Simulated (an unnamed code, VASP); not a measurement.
# TaC: VASP beside the unnamed code

Aim: how closely do two programs agree when they are given the same cell, functional and k mesh? The cell is taken from a series of runs on this material, whose earlier steps may have relaxed, scaled, displaced or heated it; both programs get it as it stands.

Program: the unnamed code. Level of theory: plane waves, with VASP 6.6.1 beside it; PBEsol. Results are calculated unless marked as measured.

## Step 1: Set-up

The structure is tetragonal, space group I4/mmm (No. 139). The conventional cell has a = 3.265 Å, b = 3.265 Å, c = 4.385 Å, α = 90.00°, β = 90.00°, γ = 90.00°. C has 6 Ta at 2.19 to 2.31 Å nearest. Nearest to Ta lie 6 C at 2.19 to 2.31 Å. Farther neighbours are not listed.

## Step 2: VASP: zone-centre phonons, PBEsol

Second derivatives magnify differences that forces hide, and they need a tight electronic threshold.

Lines of VASP's logs that name or quote its potential files are left out.

File INCAR:

```
SYSTEM = TaC
PREC = Accurate
ENCUT = 600
EDIFF = 1E-08
NELM = 120
ISMEAR = 1
SIGMA = 0.2
LREAL = .FALSE.
ALGO = Normal
GGA = PS
NBANDS = 13
LASPH = .TRUE.
LORBIT = 11
LWAVE = .FALSE.
LCHARG = .FALSE.
ISIF = 2
IBRION = 8
GGA_COMPAT = .FALSE.
KPAR = 2
```

File POSCAR:

```
TaC
1.0
    0.0000000000      2.3085518679      2.1924672560
    2.3085518679      0.0000000000      2.1924672560
    2.3085518679      2.3085518679      0.0000000000
C Ta
1 1
Direct
    0.5000000000      0.5000000000      0.5000000000
    0.0000000000      0.0000000000      0.0000000000
```

File KPOINTS:

```
Automatic mesh
0
Gamma
16 16 16
0 0 0
```

Potentials, in the order of the species: C and Ta_pv (PBE family, release 64).

Run with:

```sh
> mpirun -np 2 vasp_std
```

Numbers of over 12 decimals in the logs are rounded to 6 here.

Log:

```text
[banner, memory and clock lines left out]
running    2 mpi-ranks, on    1 nodes
 distrk:  each k-point on    1 cores,    2 groups
 distr:  one band on    1 cores,    1 groups

 POSCAR found type information on POSCAR C Ta
 POSCAR found :  2 types and       2 ions
|                                                                             |
|               ----> ADVICE to this user running VASP <----                  |
|                                                                             |
|     You enforced a specific xc type in the INCAR file but a different       |
|     [... a line on the potential file left out ...]
|     I HOPE YOU KNOW WHAT YOU ARE DOING!                                     |
|                                                                             |

 LDA part: xc-table for (Slater+PW92), standard interpolation
 POSCAR, INCAR and KPOINTS ok, starting setup
 FFT: planning ... GRIDC
 FFT: planning ... GRID_SOFT
 FFT: planning ... GRID
 WAVECAR not read
 entering main loop
       N       E                     dE             d eps       ncg     rms          rms(c)
DAV:   1     0.857028041348E+02    0.85703E+02   -0.86409E+03  9074   0.125E+03
DAV:   2    -0.235380581854E+02   -0.10924E+03   -0.10414E+03 11174   0.312E+02
DAV:   3    -0.266351193016E+02   -0.30971E+01   -0.30607E+01 11038   0.468E+01
DAV:   4    -0.266591025713E+02   -0.23983E-01   -0.23967E-01 10150   0.442E+00
DAV:   5    -0.266592630697E+02   -0.16050E-03   -0.16049E-03 11047   0.341E-01    0.224E+01
DAV:   6    -0.234597442049E+02    0.31995E+01   -0.89631E+00 10623   0.259E+01    0.813E+00
DAV:   7    -0.234032899271E+02    0.56454E-01   -0.43502E-01 10194   0.506E+00    0.542E+00
DAV:   8    -0.233720806826E+02    0.31209E-01   -0.13639E-01 10804   0.283E+00    0.108E+00
DAV:   9    -0.233665167931E+02    0.55639E-02   -0.16878E-02 10534   0.832E-01    0.167E-01
DAV:  10    -0.233664331315E+02    0.83662E-04   -0.89837E-04 11346   0.354E-01    0.467E-02
DAV:  11    -0.233663952775E+02    0.37854E-04   -0.11419E-04 10749   0.105E-01    0.115E-02
DAV:  12    -0.233663943945E+02    0.88305E-06   -0.75564E-06 10679   0.266E-02    0.437E-03
DAV:  13    -0.233663940275E+02    0.36698E-06   -0.59115E-07 10817   0.548E-03    0.166E-03
DAV:  14    -0.233663940320E+02   -0.44702E-08   -0.30119E-08  9673   0.186E-03
   1 F= -.23366394E+02 E0= -.23366145E+02  d E =-.747000E-03
 Linear response reoptimize wavefunctions to high precision
DAV:   1    -0.233663940189E+02    0.13038E-07   -0.14932E-09  8397   0.407E-04
DAV:   2    -0.233663940190E+02   -0.22965E-10   -0.20169E-10  4687   0.130E-04
 Linear response DOF=           4
 Linear response progress:
  Degree of freedom:   1/  4
       N       E                     dE             d eps       ncg     rms          rms(c)
RMM:   1    -0.120156744139E+00   -0.12016E+00    0.42093E-02 35892   0.200E+00
RMM:   2    -0.117162515049E+00    0.29942E-02   -0.29777E-03 27824   0.370E-01    0.134E-01
RMM:   3    -0.117504802593E+00   -0.34229E-03   -0.67866E-04 24687   0.160E-01    0.642E-02
RMM:   4    -0.118270358454E+00   -0.76556E-03   -0.36701E-04 26173   0.113E-01    0.163E-02
RMM:   5    -0.118285545798E+00   -0.15187E-04   -0.14747E-05 28729   0.296E-02    0.264E-03
RMM:   6    -0.118287029241E+00   -0.14834E-05   -0.10808E-06 28311   0.697E-03    0.100E-03
RMM:   7    -0.118279405099E+00    0.76241E-05   -0.11945E-07 29870   0.209E-03    0.206E-04
RMM:   8    -0.118281073584E+00   -0.16685E-05   -0.43815E-08 29908   0.635E-04    0.100E-04
RMM:   9    -0.118280022220E+00    0.10514E-05    0.84200E-09 29135   0.248E-04    0.142E-05
RMM:  10    -0.118279954232E+00    0.67988E-07   -0.94478E-09 33152   0.819E-05    0.865E-06
RMM:  11    -0.118280021359E+00   -0.67127E-07   -0.12647E-09 30912   0.258E-05    0.297E-06
RMM:  12    -0.118280029057E+00   -0.76978E-08    0.78060E-10 29789   0.991E-06    0.107E-06
 first order change of Fermi-energy   0.18016E-03
 force on displaced ion       1 direction 1 :  -7.588   0.000   0.000
 Linear response progress:
  Degree of freedom:   2/  4
       N       E                     dE             d eps       ncg     rms          rms(c)
RMM:   1    -0.125600951752E+00   -0.12560E+00    0.28113E-02 19665   0.220E+00
RMM:   2    -0.120651631209E+00    0.49493E-02   -0.38515E-03 15669   0.420E-01    0.152E-01
RMM:   3    -0.120993045448E+00   -0.34141E-03   -0.91511E-04 13912   0.188E-01    0.728E-02
RMM:   4    -0.121847867171E+00   -0.85482E-03   -0.44125E-04 14820   0.125E-01    0.195E-02
RMM:   5    -0.121907443340E+00   -0.59576E-04   -0.20482E-05 15871   0.353E-02    0.329E-03
RMM:   6    -0.121918240919E+00   -0.10798E-04   -0.18303E-06 15852   0.890E-03    0.154E-03
RMM:   7    -0.121909665480E+00    0.85754E-05   -0.21455E-07 15930   0.275E-03    0.242E-04
RMM:   8    -0.121912051280E+00   -0.23858E-05   -0.25051E-08 16810   0.898E-04    0.144E-04
RMM:   9    -0.121911154219E+00    0.89706E-06   -0.11201E-08 16539   0.312E-04    0.169E-05
RMM:  10    -0.121911025493E+00    0.12873E-06   -0.21518E-08 17757   0.100E-04    0.939E-06
RMM:  11    -0.121911077123E+00   -0.51630E-07   -0.86698E-09 17899   0.289E-05    0.142E-06
RMM:  12    -0.121911080120E+00   -0.29970E-08    0.32813E-09 15197   0.944E-06    0.791E-07
 first order change of Fermi-energy  -0.89929E-05
 force on displaced ion       1 direction 3 :   0.000   0.000 -14.995
 Linear response progress:
  Degree of freedom:   3/  4
       N       E                     dE             d eps       ncg     rms          rms(c)
RMM:   1    -0.146310904823E+00   -0.14631E+00    0.10828E+01 16662   0.266E+01
RMM:   2    -0.174647824969E+00   -0.28337E-01   -0.29993E-02 25118   0.165E+00    0.106E-01
RMM:   3    -0.173690891908E+00    0.95693E-03   -0.16445E-03 29810   0.290E-01    0.518E-02
RMM:   4    -0.172957642217E+00    0.73325E-03   -0.22154E-04 32111   0.111E-01    0.202E-02
RMM:   5    -0.172676280375E+00    0.28136E-03   -0.22649E-05 32423   0.271E-02    0.374E-03
RMM:   6    -0.172680258706E+00   -0.39783E-05   -0.38821E-06 30885   0.938E-03    0.921E-04
RMM:   7    -0.172677696161E+00    0.25625E-05   -0.21606E-07 33207   0.328E-03    0.420E-04
RMM:   8    -0.172678620551E+00   -0.92439E-06   -0.60833E-07 32182   0.141E-03    0.101E-04
RMM:   9    -0.172679688865E+00   -0.10683E-05   -0.49468E-08 31609   0.646E-04    0.469E-05
RMM:  10    -0.172680121477E+00   -0.43261E-06   -0.12731E-07 32218   0.333E-04    0.240E-05
RMM:  11    -0.172680435048E+00   -0.31357E-06   -0.29139E-08 31578   0.199E-04    0.276E-06
RMM:  12    -0.172680485207E+00   -0.50159E-07   -0.41491E-08 35568   0.105E-04    0.182E-06
RMM:  13    -0.172680491042E+00   -0.58353E-08   -0.13409E-08 30854   0.590E-05    0.202E-06
 first order change of Fermi-energy  -0.28502E-04
 force on displaced ion       2 direction 1 :  -7.593   0.000   0.000
 Linear response progress:
  Degree of freedom:   4/  4
       N       E                     dE             d eps       ncg     rms          rms(c)
RMM:   1    -0.139368328250E+00   -0.13937E+00    0.11436E+01  9408   0.274E+01
RMM:   2    -0.169472122268E+00   -0.30104E-01   -0.28732E-02 14085   0.164E+00    0.142E-01
RMM:   3    -0.168271721042E+00    0.12004E-02   -0.19260E-03 16547   0.329E-01    0.691E-02
RMM:   4    -0.167384536598E+00    0.88718E-03   -0.33693E-04 17398   0.143E-01    0.222E-02
RMM:   5    -0.167156847139E+00    0.22769E-03   -0.27108E-05 17961   0.325E-02    0.590E-03
RMM:   6    -0.167120651453E+00    0.36196E-04   -0.47040E-06 17319   0.103E-02    0.116E-03
RMM:   7    -0.167111969213E+00    0.86822E-05    0.55849E-07 18085   0.342E-03    0.389E-04
RMM:   8    -0.167113570749E+00   -0.16015E-05    0.59334E-08 18249   0.142E-03    0.107E-04
RMM:   9    -0.167114806581E+00   -0.12358E-05   -0.16961E-07 17428   0.653E-04    0.468E-05
RMM:  10    -0.167115228103E+00   -0.42152E-06   -0.83255E-08 17724   0.360E-04    0.229E-05
RMM:  11    -0.167115546968E+00   -0.31886E-06   -0.86531E-08 17639   0.212E-04    0.839E-06
RMM:  12    -0.167115505151E+00    0.41817E-07   -0.35812E-08 17370   0.116E-04    0.215E-06
RMM:  13    -0.167115509989E+00   -0.48379E-08   -0.22628E-08 18268   0.637E-05    0.271E-06
 first order change of Fermi-energy   0.21667E-03
 force on displaced ion       2 direction 3 :   0.000   0.000 -15.002
 Linear response finished
```

Parts of OUTCAR (step 2):

```text
ion  position               nearest neighbor table
   1  0.500  0.500  0.500-   2 2.19   2 2.19   2 2.31   2 2.31   2 2.31   2 2.31
   2  0.000  0.000  0.000-   1 2.19   1 2.19   1 2.31   1 2.31   1 2.31   1 2.31

  LATTYP: Found a body centered tetragonal cell.
 ALAT       =     3.2647853610
 C/A-ratio  =     1.3431003962

 Subroutine GETGRP returns: Found 16 space group operations
 (whereof 16 operations were pure point group operations)

The static configuration has the point symmetry D_4h.

 Found    349 irreducible k-points:

   k-points           NKPTS =    349   k-points in BZ     NKDIM =    349   number of bands    NBANDS=     13

   dimension x,y,z NGX =    28 NGY =   28 NGZ =   28
   dimension x,y,z NGXF=    56 NGYF=   56 NGZF=   56

   ENCUT  =  600.0 eV  44.10 Ry    6.64 a.u.   6.36  6.36  6.52*2*pi/ulx,y,z

   NELECT =      15.0000    total number of electrons

 k-points in reciprocal lattice and weights: Automatic mesh
   0.00000000  0.00000000  0.00000000       0.000
   0.06250000 -0.00000000  0.00000000       0.002
   0.12500000 -0.00000000  0.00000000       0.002
   0.18750000 -0.00000000  0.00000000       0.002
   0.25000000 -0.00000000  0.00000000       0.002
   0.31250000 -0.00000000  0.00000000       0.002
   0.37500000 -0.00000000  0.00000000       0.002
   0.43750000 -0.00000000  0.00000000       0.002
   0.50000000 -0.00000000  0.00000000       0.001
[...]
-0.31250000  0.18750000  0.50000000       0.001
  -0.25000000  0.25000000  0.50000000       0.000

 average (electrostatic) potential at core
       1 -47.5020       2 -35.7469

  Total       -3.8776868     -3.8776868      0.0992610      0.0000000      0.0000000      0.0000000
  in kB     -265.8526111   -265.8526111      6.8052912      0.0000000      0.0000000      0.0000000
  external PRESSURE =    -174.9666437 kB  Pullay stress =       0.0000000 kB

  energy-cutoff  :      600.00
  volume of cell :       23.37
      direct lattice vectors                 reciprocal lattice vectors
     0.000000000  2.308551868  2.192467256    -0.216585994  0.216585994  0.228053577
     2.308551868  0.000000000  2.192467256     0.216585994 -0.216585994  0.228053577
     2.308551868  2.308551868  0.000000000     0.216585994  0.216585994 -0.228053577

 POSITION                                       TOTAL-FORCE (eV/Angst)
 -----------------------------------------------------------------------------------
      2.30855      2.30855      2.19247         0.000000     -0.000000      0.000000
      0.00000      0.00000      0.00000        -0.000000      0.000000     -0.000000
 -----------------------------------------------------------------------------------
    total drift:                                0.000000      0.000000      0.000000

 Eigenvectors and eigenvalues of the dynamical matrix
 ----------------------------------------------------

   1 f  =   18.038421 THz   113.338742 2PiTHz  601.696961 cm-1    74.600882 meV
             X         Y         Z           dx          dy          dz
      2.308552  2.308552  2.192467    -0.000000    0.000000    0.968362
      0.000000  0.000000  0.000000    -0.000000    0.000000   -0.249548

   2 f  =   12.831987 THz    80.625751 2PiTHz  428.029005 cm-1    53.068809 meV
             X         Y         Z           dx          dy          dz
      2.308552  2.308552  2.192467     0.000000    0.968358   -0.000000
      0.000000  0.000000  0.000000     0.000000   -0.249566    0.000000

   3 f  =   12.831987 THz    80.625751 2PiTHz  428.029005 cm-1    53.068809 meV
             X         Y         Z           dx          dy          dz
      2.308552  2.308552  2.192467     0.968358   -0.000000    0.000000
      0.000000  0.000000  0.000000    -0.249566    0.000000    0.000000

   4 f/i=    0.000978 THz     0.006145 2PiTHz    0.032623 cm-1     0.004045 meV
             X         Y         Z           dx          dy          dz
      2.308552  2.308552  2.192467    -0.249049   -0.016050   -0.000000
      0.000000  0.000000  0.000000    -0.966353   -0.062278   -0.000000

   5 f/i=    0.000978 THz     0.006145 2PiTHz    0.032623 cm-1     0.004045 meV
             X         Y         Z           dx          dy          dz
      2.308552  2.308552  2.192467     0.016050   -0.249049   -0.000000
      0.000000  0.000000  0.000000     0.062278   -0.966353   -0.000000

   6 f/i=    0.001048 THz     0.006583 2PiTHz    0.034948 cm-1     0.004333 meV
             X         Y         Z           dx          dy          dz
      2.308552  2.308552  2.192467     0.000000   -0.000000    0.249548
      0.000000  0.000000  0.000000     0.000000   -0.000000    0.968362

 ELASTIC MODULI CONTR FROM IONIC RELAXATION (kBar)
 Direction    XX          YY          ZZ          XY          YZ          ZX
 --------------------------------------------------------------------------------
 XX           0.0000      0.0000      0.0000      0.0000      0.0000      0.0000
 YY           0.0000      0.0000      0.0000      0.0000      0.0000      0.0000
 ZZ           0.0000      0.0000      0.0000      0.0000      0.0000      0.0000
 XY           0.0000      0.0000      0.0000      0.0000      0.0000      0.0000
 YZ           0.0000      0.0000      0.0000      0.0000      0.0000      0.0000
 ZX           0.0000      0.0000      0.0000      0.0000      0.0000      0.0000
 --------------------------------------------------------------------------------
```

(Continued in part 2 of 2.)

[Lines on the potential files, build, host, timing and source positions are cut from VASP's logs without a mark.]

[Logs are printed without paths, hosts, clocks, repeated set-up lines and the standing remarks that a program may print on its own settings, such as how far it seeks lower states.]

[Hosts, paths, dates, database ids (printed as entryN), source tags and the programs' standing remarks are cut or masked in the printed files.]

[VASP runs that did not converge can be left out without a line of their own.]
